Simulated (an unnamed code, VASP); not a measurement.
# Co3O4 in two plane-wave programs, part 2 of 2

Aim: how closely do two programs agree when they are given the same cell, functional and k mesh? The two relaxations start from unlike cells of this crystal (the structure described is the unnamed code's start), so only their ends are compared.

VASP 6.6.1 and the unnamed code.

So far: Set-up; the unnamed code: relaxation of cell and atoms, PBEsol, DFT+U.

In doubt: warnings of the run leave room for a lower electronic state (step 2), so energies may not be the lowest and differences between runs may mislead.

## (3) VASP: relaxation of cell and atoms, PBEsol, DFT+U

Level of this step: PBEsol, DFT+U (Co d 1.7 eV), spin-polarised from a ferromagnetic start; plane waves and PAW (Co, O) (VASP).

Its own start cell and the same functional, mesh and smearing now go to VASP, with its own data sets.

Lines of VASP's logs that name or quote its potential files are left out.

File INCAR:

```
SYSTEM = Co3O4
PREC = Accurate
ENCUT = 600
EDIFF = 1E-07
NELM = 200
ISMEAR = 0
SIGMA = 0.02
LREAL = .FALSE.
ALGO = Normal
GGA = PS
NBANDS = 76
ISPIN = 2
MAGMOM = 0.08 0.08 0.08 0.08 2.27 2.27 0.06 0.06 0.06 0.06 0.06 0.06 0.06 0.06
LDAU = .TRUE.
LDAUTYPE = 2
LDAUL = 2 -1
LDAUU = 1.7 0
LDAUJ = 0 0
LDAUPRINT = 1
LASPH = .TRUE.
LMAXMIX = 4
LORBIT = 11
LWAVE = .FALSE.
LCHARG = .FALSE.
ISIF = 3
IBRION = 2
NSW = 80
EDIFFG = -0.005
GGA_COMPAT = .FALSE.
NELMIN = 4
KPAR = 4
```

File POSCAR:

```
Co3O4
1.0
    0.0000000000      3.9966382269      3.9966382269
    3.9966382269      0.0000000000      3.9966382269
    3.9966382269      3.9966382269      0.0000000000
Co O
6 8
Direct
    0.6250000000      0.6250000000      0.6250000000
    0.1250000000      0.6250000000      0.6250000000
    0.6250000000      0.6250000000      0.1250000000
    0.6250000000      0.1250000000      0.6250000000
    0.0000000000      0.0000000000      0.0000000000
    0.2500000000      0.2500000000      0.2500000000
    0.3882246350      0.3882246350      0.3882246350
    0.4146739049      0.8617753650      0.8617753650
    0.3882246350      0.3882246350      0.8353260951
    0.8617753650      0.4146739049      0.8617753650
    0.8353260951      0.3882246350      0.3882246350
    0.8617753650      0.8617753650      0.8617753650
    0.3882246350      0.8353260951      0.3882246350
    0.8617753650      0.8617753650      0.4146739049
```

File KPOINTS:

```
Automatic mesh
0
Gamma
6 6 6
0 0 0
```

The projector-augmented-wave data sets are Co and O (PBE family, release 64).

The run is started by

```sh
> mpirun -np 4 vasp_std
```

Numbers of over 12 decimals in the logs are rounded to 6 here.

Output:

```text
[banner, memory and clock lines left out]
running    4 mpi-ranks, on    1 nodes
 distrk:  each k-point on    1 cores,    4 groups
 distr:  one band on    1 cores,    1 groups

 POSCAR found type information on POSCAR CoO
 POSCAR found :  2 types and      14 ions
|                                                                             |
|               ----> ADVICE to this user running VASP <----                  |
|                                                                             |
|     You enforced a specific xc type in the INCAR file but a different       |
|     [... a line on the potential file left out ...]
|     I HOPE YOU KNOW WHAT YOU ARE DOING!                                     |
|                                                                             |

 LDA part: xc-table for (Slater+PW92), standard interpolation
 POSCAR, INCAR and KPOINTS ok, starting setup
 FFT: planning ... GRIDC
 FFT: planning ... GRID_SOFT
 FFT: planning ... GRID
 WAVECAR not read
 entering main loop
       N       E                     dE             d eps       ncg     rms          rms(c)
DAV:   1     0.128836350294E+04    0.12884E+04   -0.48298E+04  4864   0.185E+03
DAV:   2     0.122551081397E+03   -0.11658E+04   -0.10479E+04  4912   0.473E+02
DAV:   3    -0.985584418992E+02   -0.22111E+03   -0.20038E+03  5104   0.214E+02
DAV:   4    -0.113794691440E+03   -0.15236E+02   -0.14848E+02  5720   0.583E+01
DAV:   5    -0.114136361917E+03   -0.34167E+00   -0.34067E+00  5752   0.875E+00    0.532E+01
DAV:   6    -0.112682003948E+03    0.14544E+01   -0.10717E+02  7032   0.128E+02    0.704E+01
DAV:   7    -0.103154554108E+03    0.95274E+01   -0.62841E+01  6276   0.135E+02    0.508E+01
DAV:   8    -0.981588275921E+02    0.49957E+01   -0.39810E+01  6948   0.736E+01    0.318E+01
DAV:   9    -0.948449059965E+02    0.33139E+01   -0.79879E+00  6884   0.439E+01    0.168E+01
DAV:  10    -0.964635411816E+02   -0.16186E+01   -0.14451E+00  6664   0.127E+01    0.695E+00
DAV:  11    -0.969445991669E+02   -0.48106E+00   -0.30301E-01  7512   0.683E+00    0.407E+00
DAV:  12    -0.969836298020E+02   -0.39031E-01   -0.21129E-01  6272   0.436E+00    0.263E+00
DAV:  13    -0.970749813688E+02   -0.91352E-01   -0.50046E-02  6972   0.335E+00    0.799E-01
DAV:  14    -0.970822499052E+02   -0.72685E-02   -0.29427E-02  5960   0.130E+00    0.298E-01
DAV:  15    -0.970830899368E+02   -0.84003E-03   -0.33662E-03  6284   0.426E-01    0.211E-01
DAV:  16    -0.970831603222E+02   -0.70385E-04   -0.57535E-04  5944   0.255E-01    0.106E-01
DAV:  17    -0.970831829846E+02   -0.22662E-04   -0.14810E-04  6744   0.113E-01    0.637E-02
DAV:  18    -0.970831885178E+02   -0.55332E-05   -0.37907E-05  6612   0.871E-02    0.230E-02
DAV:  19    -0.970831875721E+02    0.94565E-06   -0.16205E-05  7012   0.319E-02    0.110E-02
DAV:  20    -0.970831872562E+02    0.31596E-06   -0.29349E-06  6236   0.122E-02    0.701E-03
DAV:  21    -0.970831870809E+02    0.17530E-06   -0.41524E-07  5448   0.634E-03    0.366E-03
DAV:  22    -0.970831869808E+02    0.10008E-06   -0.13560E-07  3996   0.669E-03    0.116E-03
DAV:  23    -0.970831869937E+02   -0.12918E-07   -0.26721E-07  3928   0.277E-03
   1 F= -.97083187E+02 E0= -.97083187E+02  d E =-.970832E+02  mag=     6.0001
 curvature:   0.00 expect dE= 0.000E+00 dE for cont linesearch  0.000E+00
 trial: gam= 0.00000 g(F)=  0.834E-05 g(S)=  0.102E-03 ort = 0.000E+00 (trialstep = 0.100E+01)
 search vector abs. value=  0.110E-03
 bond charge predicted
       N       E                     dE             d eps       ncg     rms          rms(c)
DAV:   1    -0.970838892742E+02   -0.70229E-03   -0.17063E-02  5952   0.871E-01    0.225E-01
DAV:   2    -0.970833147498E+02    0.57452E-03   -0.20110E-03  6256   0.450E-01    0.124E-01
DAV:   3    -0.970833140003E+02    0.74954E-06   -0.61729E-04  6852   0.465E-01    0.122E-01
DAV:   4    -0.970831954097E+02    0.11859E-03   -0.21027E-04  6512   0.326E-01    0.611E-02
DAV:   5    -0.970831856629E+02    0.97468E-05   -0.28792E-05  6504   0.977E-02    0.232E-02
DAV:   6    -0.970831813617E+02    0.43012E-05   -0.89814E-06  6808   0.190E-02    0.823E-03
DAV:   7    -0.970831806341E+02    0.72756E-06   -0.25402E-06  5680   0.238E-02    0.478E-03
DAV:   8    -0.970831804627E+02    0.17139E-06   -0.59835E-07  5356   0.561E-03    0.159E-03
DAV:   9    -0.970831804847E+02   -0.21941E-07   -0.27979E-08  2788   0.106E-03
   2 F= -.97083180E+02 E0= -.97083180E+02  d E =0.650901E-05  mag=     6.0000
 trial-energy change:    0.000007  1 .order    0.000005   -0.000110    0.000120
 step:   0.4678(harm=  0.4796)  dis= 0.00006  next Energy=   -97.083213 (dE=-0.256E-04)
 bond charge predicted
       N       E                     dE             d eps       ncg     rms          rms(c)
DAV:   1    -0.970834098870E+02   -0.22942E-03   -0.48336E-03  5952   0.464E-01    0.120E-01
DAV:   2    -0.970832480771E+02    0.16181E-03   -0.57280E-04  6248   0.240E-01    0.658E-02
DAV:   3    -0.970832493997E+02   -0.13226E-05   -0.17670E-04  6840   0.249E-01    0.648E-02
DAV:   4    -0.970832159998E+02    0.33400E-04   -0.59700E-05  6512   0.174E-01    0.324E-02
DAV:   5    -0.970832136293E+02    0.23706E-05   -0.81632E-06  6496   0.517E-02    0.124E-02
DAV:   6    -0.970832129778E+02    0.65150E-06   -0.25455E-06  6804   0.101E-02    0.442E-03
DAV:   7    -0.970832129258E+02    0.52003E-07   -0.71631E-07  5152   0.127E-02
   3 F= -.97083213E+02 E0= -.97083213E+02  d E =-.259321E-04  mag=     6.0000
 curvature:  -0.24 expect dE=-0.582E-07 dE for cont linesearch -0.442E-07
 trial: gam= 0.00000 g(F)=  0.123E-06 g(S)=  0.120E-06 ort =-0.451E-05 (trialstep = 0.894E+00)
 search vector abs. value=  0.243E-06
 reached required accuracy - stopping structural energy minimisation
```

Hardware: 4 MPI ranks of AMD EPYC 7R43 (Zen 3), shared host.

OUTCAR, selected parts (step 3):

```text
ion  position               nearest neighbor table
   1  0.625  0.625  0.625-   8 1.90   9 1.90  10 1.90  11 1.90  13 1.90  14 1.90   2 2.83   3 2.83
                             4 2.83   3 2.83   4 2.83   2 2.83
   2  0.125  0.625  0.625-   7 1.90  12 1.90  10 1.90   9 1.90  13 1.90  14 1.90   1 2.83   3 2.83
                             4 2.83   1 2.83   3 2.83   4 2.83
   3  0.625  0.625  0.125-   7 1.90  12 1.90  10 1.90  11 1.90   8 1.90  13 1.90   1 2.83   1 2.83
                             2 2.83   4 2.83   4 2.83   2 2.83
   4  0.625  0.125  0.625-   7 1.90  12 1.90   9 1.90  11 1.90   8 1.90  14 1.90   1 2.83   3 2.83
                             1 2.83   2 2.83   3 2.83   2 2.83
   5  0.000  0.000  0.000-   8 1.91  10 1.91  14 1.91  12 1.91
   6  0.250  0.250  0.250-  11 1.91  13 1.91   9 1.91   7 1.91
   7  0.388  0.388  0.388-   2 1.90   3 1.90   4 1.90   6 1.91
   8  0.415  0.862  0.862-   1 1.90   3 1.90   4 1.90   5 1.91
   9  0.388  0.388  0.835-   1 1.90   2 1.90   4 1.90   6 1.91
  10  0.862  0.415  0.862-   1 1.90   2 1.90   3 1.90   5 1.91
  11  0.835  0.388  0.388-   1 1.90   3 1.90   4 1.90   6 1.91
  12  0.862  0.862  0.862-   2 1.90   3 1.90   4 1.90   5 1.91
  13  0.388  0.835  0.388-   1 1.90   2 1.90   3 1.90   6 1.91
  14  0.862  0.862  0.415-   1 1.90   2 1.90   4 1.90   5 1.91

  LATTYP: Found a face centered cubic cell.
 ALAT       =     7.9932764538

 Subroutine GETGRP returns: Found 48 space group operations
 (whereof 24 operations were pure point group operations)

The static configuration has the point symmetry T_d .
 The point group associated with its full space group is O_h .

 Found     16 irreducible k-points:

   k-points           NKPTS =     16   k-points in BZ     NKDIM =     16   number of bands    NBANDS=     76

   dimension x,y,z NGX =    48 NGY =   48 NGZ =   48
   dimension x,y,z NGXF=    96 NGYF=   96 NGZF=   96

   ENCUT  =  600.0 eV  44.10 Ry    6.64 a.u.  11.29 11.29 11.29*2*pi/ulx,y,z

   NELECT =     102.0000    total number of electrons

 k-points in reciprocal lattice and weights: Automatic mesh
   0.00000000  0.00000000  0.00000000       0.005
   0.16666667  0.00000000  0.00000000       0.037
   0.33333333  0.00000000  0.00000000       0.037
   0.50000000  0.00000000  0.00000000       0.019
   0.16666667  0.16666667  0.00000000       0.028
   0.33333333  0.16666667  0.00000000       0.111
   0.50000000  0.16666667  0.00000000       0.111
  -0.33333333  0.16666667  0.00000000       0.111
  -0.16666667  0.16666667  0.00000000       0.056
[...]
-0.33333333  0.33333333  0.16666667       0.111
  -0.33333333  0.50000000  0.16666667       0.056

atom =   1  type =  1  l = 2

 onsite density matrix

spin component  1

  0.9612  0.0010  0.0131  0.0010  0.0000
  0.0010  0.9612 -0.0065  0.0010  0.0113
  0.0131 -0.0065  0.4310 -0.0065  0.0000
  0.0010  0.0010 -0.0065  0.9612 -0.0113
  0.0000  0.0113  0.0000 -0.0113  0.4310

spin component  2

  0.9496 -0.0048 -0.0089 -0.0048 -0.0000
 -0.0048  0.9496  0.0045 -0.0048 -0.0078
 -0.0089  0.0045  0.4087  0.0045  0.0000
 -0.0048 -0.0048  0.0045  0.9496  0.0078
 -0.0000 -0.0078  0.0000  0.0078  0.4087

 occupancies and eigenvectors

  o =  0.4085  v =  0.0000  0.0000  0.0000  0.0000  0.0000  0.0164 -0.0084  0.9997 -0.0080 -0.0144      0.0000  0.0000  0.0000  0.0000  0.0000  0.0000  0.0000  0.0000  0.0000  0.0000
  o =  0.4085  v =  0.0000  0.0000  0.0000  0.0000  0.0000  0.0002  0.0141  0.0144 -0.0143  0.9997      0.0000  0.0000  0.0000  0.0000  0.0000  0.0000  0.0000  0.0000  0.0000  0.0000
  o =  0.4305  v =  0.0246 -0.0127 -0.9994 -0.0119  0.0191  0.0000  0.0000  0.0000  0.0000  0.0000      0.0000  0.0000  0.0000  0.0000  0.0000  0.0000  0.0000  0.0000  0.0000  0.0000
  o =  0.4305  v = -0.0005 -0.0211  0.0191  0.0216  0.9994  0.0000  0.0000  0.0000  0.0000  0.0000      0.0000  0.0000  0.0000  0.0000  0.0000  0.0000  0.0000  0.0000  0.0000  0.0000
  o =  0.9399  v =  0.0000  0.0000  0.0000  0.0000  0.0000  0.5774  0.5774 -0.0000  0.5774  0.0000      0.0000  0.0000  0.0000  0.0000  0.0000  0.0000  0.0000  0.0000  0.0000  0.0000
  o =  0.9547  v =  0.0000  0.0000  0.0000  0.0000  0.0000  0.7684 -0.1454 -0.0189 -0.6230 -0.0068      0.0000  0.0000  0.0000  0.0000  0.0000  0.0000  0.0000  0.0000  0.0000  0.0000
  o =  0.9547  v =  0.0000  0.0000  0.0000  0.0000  0.0000 -0.2757  0.8033  0.0068 -0.5276 -0.0189      0.0000  0.0000  0.0000  0.0000  0.0000  0.0000  0.0000  0.0000  0.0000  0.0000
  o =  0.9607  v =  0.7812 -0.1860  0.0289 -0.5952  0.0087  0.0000  0.0000  0.0000  0.0000  0.0000      0.0000  0.0000  0.0000  0.0000  0.0000  0.0000  0.0000  0.0000  0.0000  0.0000
[...]
o =  0.9707  v =  1.0000  0.0000  0.0000  0.0000  0.0000  0.0000  0.0000  0.0000  0.0000  0.0000      0.0000  0.0000  0.0000  0.0000  0.0000  0.0000  0.0000  0.0000  0.0000  0.0000

 average (electrostatic) potential at core
       1 -81.2814       2 -81.2814       3 -81.2814       4 -81.2814       5 -81.4571
       6 -81.4571       7 -68.9813       8 -68.9813       9 -68.9813      10 -68.9813
      11 -68.9813      12 -68.9813      13 -68.9813      14 -68.9813

 E-fermi :   6.8681

 spin component 1
 k-point     1 :       0.0000    0.0000    0.0000
  band No.  band energies     occupation
    ...
     50       6.0549      1.00000
     51       6.0549      1.00000
     52       6.0792      1.00000
     53       6.0792      1.00000
     54       6.0792      1.00000
     55       9.0012      0.00000
     56       9.0012      0.00000
     57       9.0012      0.00000
     58       9.1203      0.00000
     59       9.1203      0.00000
    ...

 k-point     2 :       0.1667    0.0000    0.0000
  band No.  band energies     occupation
    ...
     50       5.9946      1.00000
     51       6.0460      1.00000
     52       6.2002      1.00000
     53       6.2002      1.00000
     54       6.3188      1.00000
     55       8.8904      0.00000
     56       8.9419      0.00000
     57       8.9419      0.00000
     58       9.0324      0.00000
     59       9.0324      0.00000
    ...

 k-point     3 :       0.3333    0.0000    0.0000
  band No.  band energies     occupation
    ...
     50       6.0620      1.00000
     51       6.1531      1.00000
     52       6.3048      1.00000
     53       6.3048      1.00000
     54       6.4392      1.00000
     55       8.6686      0.00000
     56       8.8043      0.00000
     57       8.8043      0.00000
     58       8.8278      0.00000
     59       8.8279      0.00000
    ...

 k-point     4 :       0.5000    0.0000    0.0000
  band No.  band energies     occupation
    ...
     50       6.1813      1.00000
     51       6.1934      1.00000
     52       6.3115      1.00000
     53       6.3116      1.00000
     54       6.4667      1.00000
     55       8.5549      0.00000
     56       8.7245      0.00000
     57       8.7246      0.00000
     58       8.7252      0.00000
     59       8.7252      0.00000
    ...

 k-point     5 :       0.1667    0.1667    0.0000
  band No.  band energies     occupation
    ...
     50       5.9941      1.00000
     51       6.0617      1.00000
     52       6.0901      1.00000
     53       6.3692      1.00000
     54       6.3692      1.00000
     55       8.7186      0.00000
     56       8.9393      0.00000
     57       8.9393      0.00000
     58       9.0221      0.00000
     59       9.0221      0.00000
    ...

 k-point     6 :       0.3333    0.1667    0.0000
  band No.  band energies     occupation
    ...
     50       6.0822      1.00000
     51       6.1132      1.00000
     52       6.1963      1.00000
     53       6.4732      1.00000
     54       6.4948      1.00000
     55       8.4941      0.00000
     56       8.7322      0.00000
     57       8.7745      0.00000
     58       8.8873      0.00000
     59       8.9403      0.00000
    ...

  Total       -0.0034048     -0.0034048     -0.0034048      0.0000000      0.0000000     -0.0000000
  in kB       -0.0427051     -0.0427051     -0.0427051      0.0000000      0.0000000     -0.0000000
  external PRESSURE =      -0.0427051 kB  Pullay stress =       0.0000000 kB

  energy-cutoff  :      600.00
  volume of cell :      127.74
      direct lattice vectors                 reciprocal lattice vectors
    -0.000000000  3.997278099  3.997278099    -0.125085117  0.125085117  0.125085117
     3.997278099 -0.000000000  3.997278099     0.125085117 -0.125085117  0.125085117
     3.997278099  3.997278099  0.000000000     0.125085117  0.125085117 -0.125085117

 POSITION                                       TOTAL-FORCE (eV/Angst)
 -----------------------------------------------------------------------------------
      4.99660      4.99660      4.99660         0.000000      0.000000      0.000000
      4.99660      2.99796      2.99796         0.000000      0.000000      0.000000
      2.99796      2.99796      4.99660         0.000000      0.000000      0.000000
      2.99796      4.99660      2.99796         0.000000      0.000000      0.000000
      0.00000      0.00000      0.00000         0.000000      0.000000      0.000000
      1.99864      1.99864      1.99864         0.000000      0.000000      0.000000
      3.10362      3.10362      3.10362         0.000326      0.000326      0.000326
      6.88957      5.10226      5.10226        -0.000326      0.000326      0.000326
      4.89093      4.89093      3.10362        -0.000326     -0.000326      0.000326
      5.10226      6.88957      5.10226         0.000326     -0.000326      0.000326
      3.10362      4.89093      4.89093         0.000326     -0.000326     -0.000326
      6.88957      6.88957      6.88957        -0.000326     -0.000326     -0.000326
      4.89093      3.10362      4.89093        -0.000326      0.000326     -0.000326
      5.10226      5.10226      6.88957         0.000326      0.000326     -0.000326
 -----------------------------------------------------------------------------------
    total drift:                                0.000000      0.000000      0.000000

  FREE ENERGIE OF THE ION-ELECTRON SYSTEM (eV)
  ---------------------------------------------------
  free  energy   TOTEN  =       -97.0832129258 eV

  energy  without entropy=      -97.0832129258  energy(sigma->0) =      -97.08321293

 reached required accuracy - stopping structural energy minimisation

 total charge
# of ion       s       p       d       tot
------------------------------------------
    1        0.436   0.681   7.374   8.491
    2        0.436   0.681   7.374   8.491
    3        0.436   0.681   7.374   8.491
    4        0.436   0.681   7.374   8.491
    5        0.378   0.486   7.197   8.061
    6        0.378   0.486   7.197   8.061
    7        1.548   3.456   0.000   5.004
    8        1.548   3.456   0.000   5.004
    9        1.548   3.456   0.000   5.004
   10        1.548   3.456   0.000   5.004
   11        1.548   3.456   0.000   5.004
   12        1.548   3.456   0.000   5.004
   13        1.548   3.456   0.000   5.004
   14        1.548   3.456   0.000   5.004
--------------------------------------------------
tot         14.887  31.340  43.892  90.119

 magnetization (x)
# of ion       s       p       d       tot
------------------------------------------
    1        0.004   0.008   0.079   0.091
    2        0.004   0.008   0.079   0.091
    3        0.004   0.008   0.079   0.091
    4        0.004   0.008   0.079   0.091
    5        0.012   0.063   2.410   2.485
    6        0.012   0.063   2.410   2.485
    7        0.006   0.049   0.000   0.055
    8        0.006   0.049   0.000   0.055
    9        0.006   0.049   0.000   0.055
   10        0.006   0.049   0.000   0.055
   11        0.006   0.049   0.000   0.055
   12        0.006   0.049   0.000   0.055
   13        0.006   0.049   0.000   0.055
   14        0.006   0.049   0.000   0.055
--------------------------------------------------
tot          0.087   0.550   5.136   5.773

[... 6 further parts left out ...]
```

The magnetic state follows from one typed start and may not be the lowest. The run keeps the 48 symmetry operations of its start, so it cannot find a distortion of lower symmetry.

## (4) Differences

Known differences besides the potentials themselves: VASP starts from the moments at which the unnamed code ended; U acts on the PAW sphere in VASP and on atomic orbitals in the unnamed code, so only states and trends compare; the data sets hold 150 valence electrons in the unnamed code (on its default PAW (the set named soft_2) files) and 102 in VASP; the cutoff is 420 eV in the unnamed code and 600 eV in VASP; the unnamed code makes its cores anew for this functional, VASP keeps those of its PBE data sets; site moments are counted in spheres of each program's own size. Total energies have different zeros and are not compared.

The two programs side by side:

```tsv
quantity	unnamed code	VASP	difference
volume (Å³)	128.83	127.74	+0.85 %
edge a after relaxation, in the typed setting (Å)	5.669	5.653	+0.28 %
total moment (μB)	6.00	6.00	0.00
moment on Co6 (μB)	2.27	2.48	-0.21
moment on Co5 (μB)	2.27	2.48	-0.21
moment on Co1 (μB)	0.07	0.09	-0.02
moment on Co2 (μB)	0.07	0.09	-0.02
moment on Co4 (μB)	0.07	0.09	-0.02
moment on Co3 (μB)	0.07	0.09	-0.02
moment on O7 (μB)	0.06	0.06	0.00
moment on O8 (μB)	0.06	0.06	0.00
```

## (5) Summary of results

* difference in volume (relaxation of cell and atoms, PBEsol, DFT+U): 0.85 %

**Reading.** The difference in volume is 0.85 % (relaxation of cell and atoms, PBEsol, DFT+U). The data sets hold unlike numbers of valence electrons (150 in the unnamed code and 102 in VASP), so part of the differences may come from the potentials. How closely two codes agree says nothing of how well the functional describes the real material.

[Lines on the potential files, build, host, timing and source positions are cut from VASP's logs without a mark.]

[Logs are printed without paths, hosts, clocks, repeated set-up lines and the standing remarks that a program may print on its own settings, such as how far it seeks lower states.]

[Hosts, paths, dates, database ids (printed as entryN), source tags and the programs' standing remarks are cut or masked in the printed files.]

[VASP runs that did not converge can be left out without a line of their own.]
